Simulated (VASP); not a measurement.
# BeOs3: accuracy against cost in the SCF solver and smearing

How sensitive are energy, pressure and forces of BeOs3 to the SCF solver and smearing? The atoms are off their equilibrium sites, so that forces can be compared too. The series runs use PBEsol, on a cell relaxed with PBE. The SCF solver tried: ALGO = Normal; ALGO = Fast; ALGO = VeryFast; ALGO = All; ALGO = Damped; AMIX = 0.1, BMIX = 0.01; AMIX = 0.8; IMIX = 1, AMIX = 0.2. The smearing tried: ISMEAR = -1, SIGMA = 0.01; ISMEAR = -1, SIGMA = 0.05; ISMEAR = -1, SIGMA = 0.1; ISMEAR = -1, SIGMA = 0.2; ISMEAR = -1, SIGMA = 0.5; ISMEAR = 1, SIGMA = 0.01; ISMEAR = 1, SIGMA = 0.05; ISMEAR = 1, SIGMA = 0.1; ISMEAR = 1, SIGMA = 0.2; ISMEAR = 1, SIGMA = 0.5; ISMEAR = -5. The cell is invented: it takes the structure of a Materials Project entry for MgRh3 (space group 44 there), with all of its atoms replaced by other elements, volume scaled by an estimate. It may not be a known or stable phase.

Method: PBE; plane waves and PAW (Os, Be), in the first sound run; inputs show where later runs differ, in VASP 6.6.1.

## Step 1: The structure

Before any relaxation, the start is as follows. Symmetry: Imm2, No. 44, orthorhombic system. The conventional cell has a = 2.604 Å, b = 8.227 Å, c = 4.451 Å, α = 90.00°, β = 90.00°, γ = 90.00°. Os has 3 Be at 2.50 to 2.58 Å and 9 Os at 2.52 to 2.60 Å nearest. Os has 8 Os at 2.52 to 2.60 Å and 4 Be at 2.53 to 2.63 Å nearest. Nearest to Be lie 10 Os at 2.50 to 2.63 Å and 2 Be at 2.60 Å. It derives from MgRh3. it takes the structure of a Materials Project entry for MgRh3 (space group 44 there), with all of its atoms replaced by other elements, volume scaled by an estimate. Farther neighbours are not listed.

As a file:

```
Os Be
1.0
    -1.30178    4.11349    2.22567
     1.30178   -4.11349    2.22567
     1.30178    4.11349   -2.22567
Os Be
3 1
Direct
  0.74057 0.99453 0.74604
  0.24848 0.99453 0.25396
  0.67850 0.67850 0.00000
  0.16578 0.66578 0.50000
```

## Step 2: Relaxation of the start cell

The start need not lie at this functional's minimum. ISIF = 3 frees volume, shape and positions, and EDIFFG sets the threshold on forces and stress at which the search stops. PBE, the usual starting point, adds the gradient of the density.

The input, INCAR:

```
SYSTEM = BeOs3
PREC = Accurate
ENCUT = 400
EDIFF = 1E-06
NELM = 100
ISMEAR = -1
SIGMA = 0.05
LREAL = .FALSE.
ALGO = Normal
GGA = PE
LORBIT = 11
LWAVE = .FALSE.
LCHARG = .FALSE.
KPAR = 2
IBRION = 2
NSW = 60
ISIF = 3
EDIFFG = -0.01
```

The input, POSCAR:

```
BeOs3
1.0
   -1.3017810000      4.1134900000      2.2256720000
    1.3017810000     -4.1134900000      2.2256720000
    1.3017810000      4.1134900000     -2.2256720000
Os Be
3 1
Direct
    0.7405709800      0.9945265800      0.7460444000
    0.2484821800      0.9945265800      0.2539556000
    0.6785007300      0.6785007300      0.0000000000
    0.1657841000      0.6657841000      0.5000000000
```

The input, KPOINTS:

```
Automatic mesh
0
Gamma
8 8 8
0 0 0
```

PAW data sets: Os and Be (PBE family, release 64).

Command:

```console
> mpirun -np 2 vasp_std
```

The log of the run:

```text
[banner, memory and clock lines left out]
running    2 mpi-ranks, on    1 nodes
 distrk:  each k-point on    1 cores,    2 groups
 distr:  one band on    1 cores,    1 groups

 POSCAR found type information on POSCAR OsBe
 POSCAR found :  2 types and       4 ions
 LDA part: xc-table for (Slater+PW92), standard interpolation
 POSCAR, INCAR and KPOINTS ok, starting setup
 FFT: planning ... GRIDC
 FFT: planning ... GRID_SOFT
 FFT: planning ... GRID
 WAVECAR not read
 entering main loop
       N       E                     dE             d eps       ncg     rms          rms(c)
DAV:   1     0.139471633069E+03    0.13947E+03   -0.10762E+04  3230   0.118E+03
DAV:   2    -0.247215495311E+02   -0.16419E+03   -0.15953E+03  3379   0.420E+02
DAV:   3    -0.379787329340E+02   -0.13257E+02   -0.12801E+02  4700   0.828E+01
DAV:   4    -0.382818398582E+02   -0.30311E+00   -0.30137E+00  3979   0.153E+01
DAV:   5    -0.382872856142E+02   -0.54458E-02   -0.54380E-02  4811   0.165E+00    0.355E+01
DAV:   6    -0.362665669859E+02    0.20207E+01   -0.54587E+00  4311   0.154E+01    0.165E+01
DAV:   7    -0.359179210062E+02    0.34865E+00   -0.10969E+00  4886   0.749E+00    0.407E+00
DAV:   8    -0.359024330951E+02    0.15488E-01   -0.41951E-01  5017   0.544E+00    0.173E+00
DAV:   9    -0.358720707156E+02    0.30362E-01   -0.17398E-01  5059   0.342E+00    0.286E-01
DAV:  10    -0.358720675442E+02    0.31714E-05   -0.60425E-03  3480   0.665E-01    0.120E-01
DAV:  11    -0.358720371963E+02    0.30348E-04   -0.31421E-04  4803   0.153E-01    0.782E-02
DAV:  12    -0.358720425877E+02   -0.53914E-05   -0.37023E-05  3472   0.522E-02    0.131E-02
DAV:  13    -0.358720371783E+02    0.54094E-05   -0.35810E-06  3231   0.133E-02    0.240E-03
DAV:  14    -0.358720365140E+02    0.66428E-06   -0.30530E-07  1820   0.578E-03
   1 F= -.35872037E+02 E0= -.35859461E+02  d E =-.358720E+02
 curvature:   0.00 expect dE= 0.000E+00 dE for cont linesearch  0.000E+00
 trial: gam= 0.00000 g(F)=  0.384E-01 g(S)=  0.810E+01 ort = 0.000E+00 (trialstep = 0.100E+01)
 search vector abs. value=  0.814E+01
 bond charge predicted
       N       E                     dE             d eps       ncg     rms          rms(c)
DAV:   1    -0.663077448259E+02   -0.30436E+02   -0.72099E+02  3831   0.173E+02    0.324E+01
DAV:   2    -0.314677137366E+02    0.34840E+02   -0.13468E+02  4506   0.703E+01    0.238E+01
DAV:   3    -0.311874872464E+02    0.28023E+00   -0.70831E+00  4734   0.155E+01    0.135E+01
DAV:   4    -0.319991030920E+02   -0.81162E+00   -0.79158E+00  5373   0.141E+01    0.831E+00
DAV:   5    -0.311834541402E+02    0.81565E+00   -0.41100E+00  6092   0.128E+01    0.388E+00
DAV:   6    -0.311807839898E+02    0.26702E-02   -0.17449E-01  4228   0.273E+00    0.146E+00
DAV:   7    -0.311798053735E+02    0.97862E-03   -0.41417E-02  4834   0.994E-01    0.759E-01
DAV:   8    -0.311807650136E+02   -0.95964E-03   -0.37345E-03  4707   0.384E-01    0.201E-01
DAV:   9    -0.311808474572E+02   -0.82444E-04   -0.66841E-04  4888   0.155E-01    0.439E-02
DAV:  10    -0.311808333915E+02    0.14066E-04   -0.89468E-05  4956   0.629E-02    0.118E-02
DAV:  11    -0.311808326861E+02    0.70543E-06   -0.12862E-05  4360   0.193E-02    0.415E-03
DAV:  12    -0.311808326339E+02    0.52251E-07   -0.52860E-07  1851   0.634E-03
   2 F= -.31180833E+02 E0= -.31154466E+02  d E =0.469120E+01
[... from here on, the cycles between the ionic steps are left out ...]
   3 F= -.36698837E+02 E0= -.36683562E+02  d E =-.826800E+00
   4 F= -.36719133E+02 E0= -.36704235E+02  d E =-.847097E+00
   5 F= -.36719698E+02 E0= -.36704872E+02  d E =-.847662E+00
   6 F= -.36740630E+02 E0= -.36726025E+02  d E =-.209317E-01
   7 F= -.36741171E+02 E0= -.36726546E+02  d E =-.214725E-01
   8 F= -.36750729E+02 E0= -.36736230E+02  d E =-.955781E-02
   9 F= -.36751960E+02 E0= -.36737513E+02  d E =-.107889E-01
  10 F= -.36757174E+02 E0= -.36743223E+02  d E =-.521378E-02
  11 F= -.36757187E+02 E0= -.36743206E+02  d E =-.522719E-02
  12 F= -.36762230E+02 E0= -.36748468E+02  d E =-.504304E-02
  13 F= -.36768485E+02 E0= -.36755482E+02  d E =-.112975E-01
  14 F= -.36772671E+02 E0= -.36760185E+02  d E =-.418611E-02
  15 F= -.36773528E+02 E0= -.36761443E+02  d E =-.504375E-02
  16 F= -.36774083E+02 E0= -.36762202E+02  d E =-.554338E-03
  17 F= -.36774116E+02 E0= -.36762196E+02  d E =-.587259E-03
  18 F= -.36774609E+02 E0= -.36762779E+02  d E =-.493470E-03
  19 F= -.36774711E+02 E0= -.36762996E+02  d E =-.595832E-03
  20 F= -.36774739E+02 E0= -.36762990E+02  d E =-.623838E-03
  21 F= -.36775206E+02 E0= -.36763494E+02  d E =-.466175E-03
  22 F= -.36775585E+02 E0= -.36763942E+02  d E =-.845382E-03
  23 F= -.36775586E+02 E0= -.36763941E+02  d E =-.846118E-03
  24 F= -.36775640E+02 E0= -.36764005E+02  d E =-.544398E-04
  25 F= -.36775643E+02 E0= -.36764012E+02  d E =-.578283E-04
 curvature:  -0.56 expect dE=-0.622E-04 dE for cont linesearch -0.368E-08
 trial: gam= 0.89224 g(F)=  0.148E-04 g(S)=  0.959E-04 ort = 0.100E-05 (trialstep = 0.474E+00)
 search vector abs. value=  0.235E-03
 bond charge predicted
       N       E                     dE             d eps       ncg     rms          rms(c)
DAV:   1    -0.367757311306E+02   -0.87153E-04   -0.63084E-03  3230   0.546E-01    0.634E-02
DAV:   2    -0.367756948830E+02    0.36248E-04   -0.45499E-04  4983   0.184E-01    0.487E-02
DAV:   3    -0.367756716846E+02    0.23198E-04   -0.23969E-04  5156   0.126E-01    0.208E-02
DAV:   4    -0.367756641120E+02    0.75726E-05   -0.37941E-05  4894   0.515E-02    0.627E-03
DAV:   5    -0.367756639000E+02    0.21197E-06   -0.32847E-06  2595   0.146E-02
  26 F= -.36775664E+02 E0= -.36764022E+02  d E =-.204717E-04
 trial-energy change:   -0.000020  1 .order   -0.000024   -0.000053    0.000004
 step:   0.4408(harm=  0.4408)  dis= 0.00062  next Energy=   -36.775668 (dE=-0.246E-04)
 reached required accuracy - stopping structural energy minimisation
```

The job ended after 5.5 min (2 MPI ranks of AMD EPYC 9R14 (Zen 4), shared host; peak memory 0.42 GiB).

The logs omit lines about the potential files and the build; timing stands in the text.

Parts of OUTCAR (step 2):

```text
ion  position               nearest neighbor table
   1  0.741  0.995  0.746-   4 2.50   3 2.52   3 2.54   3 2.54   4 2.58   4 2.58   2 2.58   2 2.58
                             2 2.58   2 2.58
   2  0.248  0.995  0.254-   4 2.50   3 2.52   3 2.54   3 2.54   4 2.58   4 2.58   1 2.58   1 2.58
                             1 2.58   1 2.58
   3  0.679  0.679  0.000-   1 2.52   2 2.52   4 2.53   4 2.53   2 2.54   2 2.54   1 2.54   1 2.54
                             4 2.63   4 2.63
   4  0.166  0.666  0.500-   2 2.50   1 2.50   3 2.53   3 2.53   1 2.58   1 2.58   2 2.58   2 2.58
                             3 2.63   3 2.63

  LATTYP: Found a body centered orthorhombic cell.
 ALAT       =     2.6035620000
 B/A-ratio  =     1.7097130777
 C/A-ratio  =     3.1598940221

 Subroutine GETGRP returns: Found  4 space group operations
 (whereof  4 operations were pure point group operations)

The static configuration has the point symmetry C_2v.

 Found     95 irreducible k-points:

   k-points           NKPTS =     95   k-points in BZ     NKDIM =     95   number of bands    NBANDS=     17

   dimension x,y,z NGX =    32 NGY =   32 NGZ =   32
   dimension x,y,z NGXF=    64 NGYF=   64 NGZF=   64

   ENCUT  =  400.0 eV  29.40 Ry    5.42 a.u.   7.92  7.92  7.92*2*pi/ulx,y,z

   NELECT =      26.0000    total number of electrons

 k-points in reciprocal lattice and weights: Automatic mesh
   0.00000000  0.00000000  0.00000000       0.002
   0.12500000  0.00000000  0.00000000       0.008
   0.25000000  0.00000000  0.00000000       0.008
   0.37500000  0.00000000 -0.00000000       0.008
   0.50000000  0.00000000  0.00000000       0.004
   0.00000000  0.12500000  0.00000000       0.008
   0.12500000  0.12500000  0.00000000       0.016
   0.25000000  0.12500000 -0.00000000       0.016
   0.37500000  0.12500000  0.00000000       0.016
[...]
-0.37500000 -0.37500000  0.37500000       0.004
   0.50000000  0.50000000  0.50000000       0.002

 average (electrostatic) potential at core
       1 -44.5145       2 -44.5145       3 -44.4010       4 -31.8772

 E-fermi :   7.8185

 k-point     1 :       0.0000    0.0000    0.0000
  band No.  band energies     occupation
    ...
      8       5.9144      2.00000
      9       6.4437      2.00000
     10       6.5633      2.00000
     11       6.6152      2.00000
     12       6.8250      2.00000
     13       8.1463      0.00284
     14       8.1818      0.00140
     15       9.0553      0.00000
     16       9.2610      0.00000
     17       9.3944      0.00000

 k-point     2 :       0.1250    0.0000    0.0000
  band No.  band energies     occupation
    ...
      8       5.7313      2.00000
      9       6.1518      2.00000
     10       6.2965      2.00000
     11       6.4328      2.00000
     12       6.8950      2.00000
     13       8.1426      0.00306
     14       8.2647      0.00027
     15       8.7641      0.00000
     16       9.3949      0.00000
     17       9.4004      0.00000

 k-point     3 :       0.2500    0.0000    0.0000
  band No.  band energies     occupation
    ...
      9       5.4855      2.00000
     10       5.9710      2.00000
     11       6.2096      2.00000
     12       6.9567      2.00000
     13       7.3389      1.99986
     14       8.3590      0.00004
     15       8.6446      0.00000
     16       9.2752      0.00000
     17       9.6209      0.00000

  Total        0.0051209     -0.0282925     -0.0006250      0.0000000      0.0000000      0.0000000
  in kB        0.1518919     -0.8391822     -0.0185376      0.0000000      0.0000000      0.0000000
  external PRESSURE =      -0.2352760 kB  Pullay stress =       0.0000000 kB

  energy-cutoff  :      400.00
  volume of cell :       54.02
      direct lattice vectors                 reciprocal lattice vectors
    -1.365691747  4.350007066  2.273120667     0.000000000  0.114942342  0.219961926
     1.365691747 -4.350007066  2.273120667     0.366114829  0.000000000  0.219961926
     1.365691747  4.350007066 -2.273120667     0.366114829  0.114942342  0.000000000

 POSITION                                       TOTAL-FORCE (eV/Angst)
 -----------------------------------------------------------------------------------
      0.00000      6.38595      0.00750         0.000000     -0.007872      0.002833
     -0.00000      2.31406      0.00750        -0.000000      0.007872      0.002833
      1.36569      4.35001      0.83221         0.000000     -0.000000     -0.006340
      1.36569      0.00000      0.66822        -0.000000      0.000000      0.000673
 -----------------------------------------------------------------------------------
    total drift:                                0.000000      0.000000     -0.000172

  FREE ENERGIE OF THE ION-ELECTRON SYSTEM (eV)
  ---------------------------------------------------
  free  energy   TOTEN  =       -36.7756639000 eV

  energy  without entropy=      -36.7523808257  energy(sigma->0) =      -36.76402236

 reached required accuracy - stopping structural energy minimisation

 total charge
# of ion       s       p       d       tot
------------------------------------------
    1        0.676   0.733   6.041   7.450
    2        0.676   0.733   6.041   7.450
    3        0.676   0.720   6.072   7.468
    4        0.354   0.540   0.000   0.894
--------------------------------------------------
tot          2.381   2.726  18.155  23.262

[... 3 further parts left out ...]
```

After so large a change of volume the plane waves of the start cell no longer fit, so the final stress carries a basis-set error. The run keeps the 4 symmetry operations of its start, so it cannot find a distortion of lower symmetry.

Step by step (22 of 26):

```csv
step,energy less that of the first step (eV),largest force (eV/Å),pressure (GPa),volume (Å³)
1,0.0000,0.6776,50.05,47.67
2,4.6912,0.9028,-49.15,78.22
3,-0.8268,0.5426,-6.41,54.68
5,-0.8477,0.5080,-0.28,53.62
6,-0.8686,0.2096,0.29,53.58
7,-0.8691,0.2119,0.43,53.57
8,-0.8787,0.2166,-0.65,53.80
9,-0.8799,0.3181,-1.14,53.92
11,-0.8852,0.3175,1.63,53.51
12,-0.8902,0.2402,1.23,53.60
13,-0.8964,0.2016,0.15,53.87
14,-0.9006,0.1175,-0.24,54.00
15,-0.9015,0.0881,-0.50,54.09
16,-0.9020,0.0819,0.61,53.92
18,-0.9026,0.0668,0.11,54.00
19,-0.9027,0.0469,-0.24,54.06
20,-0.9027,0.0524,-0.15,54.04
21,-0.9032,0.0388,-0.12,54.04
22,-0.9035,0.0262,-0.06,54.02
24,-0.9036,0.0171,0.09,53.99
25,-0.9036,0.0143,0.15,53.99
26,-0.9036,0.0084,-0.02,54.02
```

```csv
"conventional cell, symmetrised",before,after,change
a (Å),2.604,2.731,+4.9 %
b (Å),8.227,8.700,+5.7 %
c (Å),4.451,4.546,+2.1 %
volume (Å³/atom),11.92,13.50,+13.3 %
```

The atoms that moved most (Å, as changes of fractional coordinates times the final cell):

```csv
atom,dx,dy,dz,length
Os2,0.000,0.105,0.032,0.110
Os1,0.000,-0.105,0.032,0.110
Be4,0.000,0.000,-0.085,0.085
Os3,0.000,0.000,0.021,0.021
```

The relaxed structure:

```xyz
4
Lattice="-1.3657 4.3500 2.2731 1.3657 -4.3500 2.2731 1.3657 4.3500 -2.2731" Properties=species:S:1:pos:R:3 pbc="T T T"
Os    1.3657    2.0359    2.2806
Os    1.3657   -2.0359    2.2806
Os    0.0000    0.0000    3.1053
Be    1.3657    0.0000    0.6682
```

This step gave:

```yaml
electrons: 26
bands: 17
irreducible_k_points: 95
symmetry_operations: 4
free_energy_toten: -36.78 eV
energy_at_zero_smearing: -36.76 eV
fermi_energy: 7.819 eV
pressure: -0.02353 GPa
metallic: yes
scf_cycles_over_all_ionic_steps: 173
```

It ends with a largest force of 0.008 eV/Å and a pressure of -0.02 GPa.

(Part 1 of 5 ends here.)

[Lines on the potential files, build, host, timing and source positions are cut from VASP's logs without a mark.]

[Logs are printed without paths, hosts, clocks, repeated set-up lines and the standing remarks that a program may print on its own settings, such as how far it seeks lower states.]

[Hosts, paths, dates, database ids (printed as entryN), source tags and the programs' standing remarks are cut or masked in the printed files.]

[A measured line is paired with the nearest computed mode of its activity, which favours agreement.]

[In band tables of VASP the shares of atoms and orbitals are scaled to a sum of 1 inside the atoms' spheres.]
